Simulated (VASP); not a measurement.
# NaPt2I with PBE: from relaxation to properties, part 3 of 5

Wanted: the relaxed cell of NaPt2I and its properties. The cell is invented: other elements were put on sites of a known structure type. It may not be a known or stable phase.

VASP 6.6.1, plane waves and PAW; the level of theory is named at each step.

Still holding for the runs below: The k-mesh is coarse for a metal.

So far. Step 3 (Relaxing cell and atoms (PBE)): It ends with a largest force of 0.008 eV/Å and a pressure of -0.01 GPa. Step 4 (Single point with fields (PBE)): In this run the pressure is -0.02 GPa, small enough to go on. The relaxed cell has a = 4.801, c = 5.885 Å (conventional setting).

## (5) Band structure (PBE)

Level of this step: PBE; plane waves and PAW (Na_pv, Pt, I); invented cell (VASP).

Levels along the symmetry lines show where the bands peak and cross; KPOINTS_OPT computes them in the converged potential.

INCAR

```
SYSTEM = NaPt2I
PREC = Accurate
ENCUT = 400
EDIFF = 1E-06
NELM = 100
ISMEAR = 0
SIGMA = 0.05
LREAL = .FALSE.
ALGO = Normal
GGA = PE
NBANDS = 31
LORBIT = 11
LWAVE = .FALSE.
LCHARG = .FALSE.
KPAR = 2
```

POSCAR

```
NaPt2I
1.0
    4.8010783366      0.0000000000      0.0000000000
   -2.4005391683      4.1578557924      0.0000000000
    0.0000000000      0.0000000000      5.8848318102
Na Pt I
1 2 1
Direct
    0.0000000000      0.0000000000      0.5000000000
    0.3333333300      0.6666666700      0.0251689436
    0.6666666700      0.3333333300      0.9748310564
    0.0000000000      0.0000000000      0.0000000000
```

KPOINTS

```
Automatic mesh
0
Gamma
5 5 4
0 0 0
```

KPOINTS_OPT

```
Line mode
16
Line-mode
Reciprocal
  0.00000000   0.00000000   0.00000000 GAMMA
  0.50000000   0.00000000   0.00000000 M

  0.50000000   0.00000000   0.00000000 M
  0.33333333   0.33333333   0.00000000 K

  0.33333333   0.33333333   0.00000000 K
  0.00000000   0.00000000   0.00000000 GAMMA

  0.00000000   0.00000000   0.00000000 GAMMA
  0.00000000   0.00000000   0.50000000 A

  0.00000000   0.00000000   0.50000000 A
  0.50000000   0.00000000   0.50000000 L

  0.50000000   0.00000000   0.50000000 L
  0.33333333   0.33333333   0.50000000 H

  0.33333333   0.33333333   0.50000000 H
  0.00000000   0.00000000   0.50000000 A

  0.50000000   0.00000000   0.50000000 L
  0.50000000   0.00000000   0.00000000 M

  0.33333333   0.33333333   0.00000000 K
  0.33333333   0.33333333   0.50000000 H
```

PAW data sets: Na_pv, Pt and I (PBE family, release 64).

Started as:

```
> mpirun -np 2 vasp_std
```

What it wrote:

```text
[... set-up lines as in an earlier step ...]
 entering main loop
       N       E                     dE             d eps       ncg     rms          rms(c)
DAV:   1     0.207048922994E+03    0.20705E+03   -0.12549E+04  1054   0.830E+02
DAV:   2    -0.744373333566E+00   -0.20779E+03   -0.18718E+03  1082   0.230E+02
DAV:   3    -0.141500777504E+02   -0.13406E+02   -0.13115E+02  1305   0.613E+01
DAV:   4    -0.144125004188E+02   -0.26242E+00   -0.26190E+00  1201   0.891E+00
DAV:   5    -0.144217203842E+02   -0.92200E-02   -0.92197E-02  1368   0.162E+00    0.136E+01
DAV:   6    -0.141604852840E+02    0.26124E+00   -0.99588E-02  1270   0.183E+00    0.803E+00
DAV:   7    -0.140566444218E+02    0.10384E+00   -0.20827E-01  1217   0.246E+00    0.149E+00
DAV:   8    -0.140548275507E+02    0.18169E-02   -0.12593E-02  1224   0.517E-01    0.143E+00
DAV:   9    -0.140545745868E+02    0.25296E-03   -0.16779E-03  1187   0.212E-01    0.842E-01
DAV:  10    -0.140552295822E+02   -0.65500E-03   -0.47134E-03  1110   0.299E-01    0.192E-01
DAV:  11    -0.140554835813E+02   -0.25400E-03   -0.26256E-04  1202   0.714E-02    0.140E-01
DAV:  12    -0.140556333134E+02   -0.14973E-03   -0.22761E-04  1103   0.615E-02    0.101E-01
DAV:  13    -0.140556331626E+02    0.15085E-06   -0.36945E-06  1268   0.916E-03
   1 F= -.14055633E+02 E0= -.14053564E+02  d E =-.413907E-02
 Start KPOINTS_OPT (optional k-point list driver)
k-point batch [1-17\144]
       N       E                     dE             ncg
DAV:   1     0.177415571008E+04   -0.52100E+04     1070
DAV:   2    -0.169796968796E+04   -0.34721E+04     1075
DAV:   3    -0.192651544011E+04   -0.22855E+03     1313
DAV:   4    -0.193127506625E+04   -0.47596E+01     1152
DAV:   5    -0.193142936545E+04   -0.15430E+00     1357
DAV:   6    -0.193143227773E+04   -0.29123E-02     1188
DAV:   7    -0.193143240526E+04   -0.12753E-03     1417
DAV:   8    -0.193143241165E+04   -0.63873E-05     1044
DAV:   9    -0.193143241197E+04   -0.32299E-06      807
[...]
k-point batch [137-144\144]
       N       E                     dE             ncg
DAV:   1     0.848678111350E+04   -0.62114E+04      496
DAV:   2     0.683973148285E+04   -0.16470E+04      496
DAV:   3     0.673352532393E+04   -0.10621E+03      633
DAV:   4     0.673125957087E+04   -0.22658E+01      531
DAV:   5     0.673118777031E+04   -0.71801E-01      705
DAV:   6     0.673118675114E+04   -0.10192E-02      538
DAV:   7     0.673118670102E+04   -0.50121E-04      714
DAV:   8     0.673118669875E+04   -0.22702E-05      449
DAV:   9     0.673118669864E+04   -0.11056E-06      389
```

It took 1.8 min on 2 MPI ranks of AMD EPYC 7R43, shared host; peak memory 0.42 GiB.

From OUTCAR (step 5):

```text
   k-points           NKPTS =     17   k-points in BZ     NKDIM =     17   number of bands    NBANDS=     31

   NELECT =      34.0000    total number of electrons

 E-fermi :   4.4474

 k-point     1 :       0.0000    0.0000    0.0000
  band No.  band energies     occupation
    ...
     12       1.6909      2.00000
     13       1.6909      2.00000
     14       2.9870      2.00000
     15       2.9870      2.00000
     16       3.0802      2.00000
     17       5.9620      0.00000
     18       5.9620      0.00000
     19       6.1537      0.00000
     20       7.4945      0.00000
     21       7.4945      0.00000
    ...

  Total       -0.0081078     -0.0081078     -0.0352643      0.0000000      0.0000000      0.0000000
  in kB       -0.1105786     -0.1105786     -0.4809535      0.0000000      0.0000000      0.0000000
  external PRESSURE =      -0.2340369 kB  Pullay stress =       0.0000000 kB

 POSITION                                       TOTAL-FORCE (eV/Angst)
 -----------------------------------------------------------------------------------
      0.00000      0.00000      2.94242         0.000000      0.000000      0.000000
     -0.00000      2.77190      0.14811        -0.000000      0.000000     -0.008613
      2.40054      1.38595      5.73672        -0.000000     -0.000000      0.008613
      0.00000      0.00000      0.00000         0.000000      0.000000      0.000000
 -----------------------------------------------------------------------------------
    total drift:                               -0.000000      0.000000     -0.000000

  FREE ENERGIE OF THE ION-ELECTRON SYSTEM (eV)
  ---------------------------------------------------
  free  energy   TOTEN  =       -14.0556331626 eV

  energy  without entropy=      -14.0514940930  energy(sigma->0) =      -14.05356363

[... 7 parts as in an earlier step ...]

[... 9 further parts left out ...]
```

Spin-orbit coupling is off here; with elements this heavy it splits and shifts levels by tenths of an eV or more.

This step gave:

```yaml
bands: 31
pressure: -0.02340 GPa
```

Electronic bands along the path, in eV, zero at the Fermi level; # counts the bands kept:

| point | #10 | #11 | #12 | #13 | #14 | #15 | #16 | #17 |
| --- | --- | --- | --- | --- | --- | --- | --- | --- |
| Γ | -1.46 | -1.46 | -1.37 | 1.52 | 1.52 | 1.71 | 3.05 | 3.05 |
| 0.53 of the way | -1.27 | -1.15 | -0.95 | -0.81 | -0.54 | 1.93 | 2.37 | 3.26 |
| M | -1.68 | -1.55 | -1.27 | -1.08 | 0.46 | 2.15 | 2.60 | 3.09 |
| 0.47 of the way | -1.62 | -1.59 | -1.12 | -0.84 | 1.46 | 2.48 | 2.74 | 3.18 |
| K | -1.83 | -1.83 | -1.09 | -0.57 | 2.28 | 3.10 | 3.10 | 3.94 |
| 0.47 of the way | -1.50 | -1.29 | -1.09 | -0.73 | 0.03 | 2.13 | 2.37 | 3.41 |
| Γ | -1.46 | -1.46 | -1.37 | 1.52 | 1.52 | 1.71 | 3.05 | 3.05 |
| 0.47 of the way | -1.46 | -1.46 | -1.36 | 1.32 | 1.52 | 1.52 | 3.11 | 3.11 |
| A | -1.47 | -1.47 | -1.36 | 0.84 | 1.53 | 1.53 | 3.19 | 3.19 |
| 0.53 of the way | -1.27 | -1.14 | -0.95 | -0.66 | -0.53 | 0.69 | 3.10 | 4.03 |
| L | -1.70 | -1.50 | -1.29 | -1.08 | 0.59 | 0.95 | 2.81 | 4.22 |
| 0.47 of the way | -1.61 | -1.56 | -1.11 | -0.85 | 1.07 | 1.87 | 2.57 | 4.33 |
| H | -1.71 | -1.71 | -1.07 | -0.59 | 1.77 | 1.77 | 4.33 | 4.33 |
| 0.47 of the way | -1.49 | -1.28 | -1.11 | -0.74 | 0.23 | 0.73 | 3.39 | 3.88 |
| A | -1.47 | -1.47 | -1.36 | 0.84 | 1.53 | 1.53 | 3.19 | 3.19 |
| jump to L | -1.70 | -1.50 | -1.29 | -1.08 | 0.59 | 0.95 | 2.81 | 4.22 |
| 0.53 of the way | -1.69 | -1.53 | -1.28 | -1.08 | 0.52 | 1.50 | 2.63 | 3.92 |
| M | -1.68 | -1.55 | -1.27 | -1.08 | 0.46 | 2.15 | 2.60 | 3.09 |
| jump to K | -1.83 | -1.83 | -1.09 | -0.57 | 2.28 | 3.10 | 3.10 | 3.94 |
| 0.47 of the way | -1.78 | -1.78 | -1.08 | -0.58 | 2.32 | 2.32 | 2.88 | 4.25 |
| H | -1.71 | -1.71 | -1.07 | -0.59 | 1.77 | 1.77 | 4.33 | 4.33 |

Of the projections kept (Na, Pt, I), the largest for each band there; the rest of the weight can lie on other orbitals:

| point | #10 | #11 | #12 | #13 | #14 | #15 | #16 | #17 |
| --- | --- | --- | --- | --- | --- | --- | --- | --- |
| Γ | Pt 0.99 | Pt 0.99 | Pt 0.99 | Pt 0.73 | Pt 0.73 | Pt 0.64 | Pt 0.78 | Pt 0.78 |
| M | Pt 0.92 | Pt 0.99 | Pt 0.83 | Pt 0.99 | Pt 0.86 | Pt 0.47 | Pt 0.67 | Pt 0.56 |
| K | Pt 0.99 | Pt 0.99 | Pt 0.99 | Pt 0.97 | Na 0.67 | Pt 0.76 | Pt 0.76 | Pt 0.71 |
| Γ | Pt 0.99 | Pt 0.99 | Pt 0.99 | Pt 0.73 | Pt 0.73 | Pt 0.64 | Pt 0.78 | Pt 0.78 |
| A | Pt 0.99 | Pt 0.99 | Pt 1.00 | I 0.66 | Pt 0.73 | Pt 0.73 | Pt 0.77 | Pt 0.77 |
| L | Pt 0.92 | Pt 1.00 | Pt 0.87 | Pt 0.99 | Pt 0.87 | Pt 0.84 | Pt 0.45 | Pt 0.54 |

There is no gap at this level.

## (6) Total and projected DOS (PBE)

A density of states needs more k-points than a total energy; ISMEAR = -5 takes tetrahedra, and LORBIT projects the states on the PAW spheres. The mesh is finer than in the run before.

Changes to INCAR since step 5:

```diff
@@ -5,3 +5,3 @@
 NELM = 100
-ISMEAR = 0
+ISMEAR = -5
 SIGMA = 0.05
@@ -15 +15,2 @@
 KPAR = 2
+NEDOS = 2001
```

POSCAR is that of step 5.

KPOINTS

```
Automatic mesh
0
Gamma
7 7 5
0 0 0
```

Started as:

```
> mpirun -np 2 vasp_std
```

What it wrote:

```text
[... set-up lines as in an earlier step ...]
 entering main loop
       N       E                     dE             d eps       ncg     rms          rms(c)
DAV:   1     0.202633267005E+03    0.20263E+03   -0.12715E+04  1984   0.822E+02
DAV:   2    -0.172123270743E+01   -0.20435E+03   -0.18636E+03  2056   0.229E+02
DAV:   3    -0.142246769897E+02   -0.12503E+02   -0.12226E+02  2419   0.588E+01
DAV:   4    -0.144665763966E+02   -0.24190E+00   -0.24153E+00  2257   0.855E+00
DAV:   5    -0.144749861410E+02   -0.84097E-02   -0.84072E-02  2588   0.154E+00    0.146E+01
DAV:   6    -0.142087483113E+02    0.26624E+00   -0.10780E-01  2350   0.185E+00    0.861E+00
DAV:   7    -0.141025106577E+02    0.10624E+00   -0.22737E-01  2289   0.256E+00    0.137E+00
DAV:   8    -0.140996032019E+02    0.29075E-02   -0.16579E-02  2331   0.630E-01    0.141E+00
DAV:   9    -0.140993507681E+02    0.25243E-03   -0.13852E-03  2275   0.179E-01    0.982E-01
DAV:  10    -0.141003210793E+02   -0.97031E-03   -0.66212E-03  2082   0.350E-01    0.967E-02
DAV:  11    -0.141004845071E+02   -0.16343E-03   -0.61084E-04  2355   0.122E-01    0.160E-01
DAV:  12    -0.141006730483E+02   -0.18854E-03   -0.38160E-04  2075   0.695E-02    0.410E-02
DAV:  13    -0.141006813117E+02   -0.82634E-05   -0.12369E-05  2363   0.156E-02    0.340E-02
DAV:  14    -0.141006775451E+02    0.37666E-05   -0.10262E-05  2096   0.105E-02    0.668E-02
DAV:  15    -0.141006771374E+02    0.40774E-06   -0.37823E-07  1762   0.289E-03
   1 F= -.14100677E+02 E0= -.14100677E+02  d E =0.000000E+00
 -----------------------------------------------------------------------------
|                                                                             |
|           W    W    AA    RRRRR   N    N  II  N    N   GGGG   !!!           |
|           W    W   A  A   R    R  NN   N  II  NN   N  G    G  !!!           |
|           W    W  A    A  R    R  N N  N  II  N N  N  G       !!!           |
|           W WW W  AAAAAA  RRRRR   N  N N  II  N  N N  G  GGG   !            |
|           WW  WW  A    A  R   R   N   NN  II  N   NN  G    G                |
|           W    W  A    A  R    R  N    N  II  N    N   GGGG   !!!           |
|                                                                             |
|     Tetrahedron method does not include variations of the Fermi             |
|     occupations, so forces and stress will be inaccurate. We suggest        |
|     using a different smearing scheme ISMEAR = 1 or 2 for metals in         |
|     relaxations.                                                            |
|                                                                             |
 -----------------------------------------------------------------------------
```

Elapsed: 38 s, on 2 MPI ranks; peak memory 0.41 GiB; 74 s of CPU time.

OUTCAR, selected parts (step 6):

```text
   k-points           NKPTS =     32   k-points in BZ     NKDIM =     32   number of bands    NBANDS=     31

   NELECT =      34.0000    total number of electrons

 E-fermi :   4.2804

 k-point     1 :       0.0000    0.0000    0.0000
  band No.  band energies     occupation
    ...
     12       1.6954      2.00000
     13       1.6954      2.00000
     14       2.9908      2.00000
     15       2.9908      2.00000
     16       3.0843      2.00000
     17       5.9650      0.00000
     18       5.9651      0.00000
     19       6.1551      0.00000
     20       7.4986      0.00000
     21       7.4986      0.00000
    ...

  Total        0.1700819      0.1700819      0.0559317      0.0000000     -0.0000000      0.0000000
  in kB        2.3196711      2.3196710      0.7628270      0.0000000     -0.0000000      0.0000000
  external PRESSURE =       1.8007230 kB  Pullay stress =       0.0000000 kB

 POSITION                                       TOTAL-FORCE (eV/Angst)
 -----------------------------------------------------------------------------------
      0.00000      0.00000      2.94242         0.000000      0.000000      0.000000
     -0.00000      2.77190      0.14811        -0.000000     -0.000000     -0.063488
      2.40054      1.38595      5.73672         0.000000      0.000000      0.063488
      0.00000      0.00000      0.00000        -0.000000      0.000000      0.000000
 -----------------------------------------------------------------------------------
    total drift:                               -0.000000      0.000000     -0.000000

  FREE ENERGIE OF THE ION-ELECTRON SYSTEM (eV)
  ---------------------------------------------------
  free  energy   TOTEN  =       -14.1006771374 eV

  energy  without entropy=      -14.1006771374  energy(sigma->0) =      -14.10067714

[... 6 parts as in an earlier step ...]

[... 10 further parts left out ...]
```

With tetrahedra the forces and stress of a metal are not exact derivatives of the energy.

This step gave:

```
SCF cycles             : 15
irreducible k-points   : 32
free energy (TOTEN)    : -14.10 eV
Fermi energy           : 4.280 eV
pressure               : 0.1801 GPa
DOS at the Fermi level : 1.278 states/eV/cell
```

The density of states has structure finer than the step of the table below, so its rows give means over 0.5 eV, whole bins alone (the curve runs from -12.0 to 5.23 eV). Peaks (eV: height): total -2.79: 9.27, -1.47: 9.47, -1.22: 9.64, -0.97: 20.2; Pt d -2.79: 7.44, -1.47: 7.32, -1.22: 7.97, -0.97: 17.4; Pt s -7.42: 1.47, -4.03: 0.348, -1.55: 0.339, 3.16: 0.436; I p -7.42: 1.84, -6.01: 2.07, -5.18: 2.84, -0.97: 0.507; Pt p -6.09: 0.389, -3.12: 0.348, -2.87: 0.300, 3.16: 0.315.

States under -12.0 eV and over 5.2 eV are left out. The density of states by energy, zero at the Fermi level; means over each step; values in states/eV/cell:

| energy (eV) | total | Pt d | Pt s | I p | Pt p | Na p |
| --- | --- | --- | --- | --- | --- | --- |
| -8.0 | 0 | 0 | 0 | 0 | 0 | 0 |
| -7.5 | 2.77 | 0.464 | 0.624 | 0.778 | 0.0788 | 7.3e-4 |
| -7.0 | 1.15 | 0.251 | 0.186 | 0.338 | 0.0404 | 2.8e-4 |
| -6.5 | 1.20 | 0.334 | 0.0339 | 0.420 | 0.0744 | 2.8e-4 |
| -6.0 | 2.88 | 0.655 | 0.0934 | 1.01 | 0.192 | 7.7e-4 |
| -5.5 | 1.40 | 0.244 | 0.00318 | 0.503 | 0.0127 | 0.00523 |
| -5.0 | 2.59 | 0.377 | 0.00852 | 0.972 | 0.0389 | 0.0229 |
| -4.5 | 0.307 | 0.209 | 0.0376 | 0.00340 | 0.00698 | 5.1e-5 |
| -4.0 | 2.13 | 1.48 | 0.226 | 0.0335 | 0.0593 | 4.1e-4 |
| -3.5 | 2.77 | 2.13 | 0.0932 | 0.0466 | 0.148 | 6.7e-4 |
| -3.0 | 6.26 | 4.89 | 0.0922 | 0.124 | 0.227 | 0.00209 |
| -2.5 | 5.59 | 4.27 | 0.0729 | 0.0876 | 0.0581 | 0.00544 |
| -2.0 | 4.45 | 3.10 | 0.240 | 0.0944 | 0.0526 | 0.00522 |
| -1.5 | 6.84 | 5.22 | 0.298 | 0.223 | 0.0578 | 0.00547 |
| -1.0 | 8.26 | 6.99 | 0.156 | 0.218 | 0.0576 | 0.00475 |
| -0.5 | 2.66 | 2.05 | 0.0582 | 0.136 | 0.0911 | 0.00142 |
| 0.0 | 1.27 | 0.502 | 0.145 | 0.141 | 0.112 | 0.00120 |
| 0.5 | 1.23 | 0.433 | 0.151 | 0.125 | 0.109 | 0.00205 |
| 1.0 | 1.92 | 0.440 | 0.166 | 0.160 | 0.165 | 0.0133 |
| 1.5 | 1.96 | 0.337 | 0.136 | 0.125 | 0.173 | 0.0192 |
| 2.0 | 1.52 | 0.204 | 0.113 | 0.0508 | 0.121 | 0.0124 |
| 2.5 | 1.07 | 0.122 | 0.0698 | 0.0399 | 0.108 | 0.00750 |
| 3.0 | 2.93 | 0.372 | 0.290 | 0.177 | 0.251 | 0.0181 |
| 3.5 | 2.42 | 0.427 | 0.252 | 0.271 | 0.190 | 0.0186 |
| 4.0 | 2.13 | 0.351 | 0.244 | 0.286 | 0.153 | 0.0188 |
| 4.5 | 2.22 | 0.284 | 0.169 | 0.165 | 0.210 | 0.0453 |

Force by atom:

| atom | x (eV/Å) | y (eV/Å) | z (eV/Å) | size |
| --- | --- | --- | --- | --- |
| Na1 | 0.0000 | 0.0000 | 0.0000 | 0.0000 |
| Pt2 | 0.0000 | 0.0000 | -0.0635 | 0.0635 |
| Pt3 | 0.0000 | 0.0000 | 0.0635 | 0.0635 |
| I4 | 0.0000 | 0.0000 | 0.0000 | 0.0000 |

The finer mesh and the other smearing move the Fermi level by -0.17 eV from the 5×5×4 run, one measure of the sampling error in the zero of the bands above. Of the states within 0.3 eV of the Fermi level, the largest shares in the PAW spheres are Pt d 40 %, Pt s 11 % and I p 11 %. The rest lies in smaller channels or between the spheres.

[end of part 3 of 5]

[Lines on the potential files, build, host, timing and source positions are cut from VASP's logs without a mark.]

[Logs are printed without paths, hosts, clocks, repeated set-up lines and the standing remarks that a program may print on its own settings, such as how far it seeks lower states.]

[Hosts, paths, dates, database ids (printed as entryN), source tags and the programs' standing remarks are cut or masked in the printed files.]

[A measured line is paired with the nearest computed mode of its activity, which favours agreement.]

[In band tables of VASP the shares of atoms and orbitals are scaled to a sum of 1 inside the atoms' spheres.]
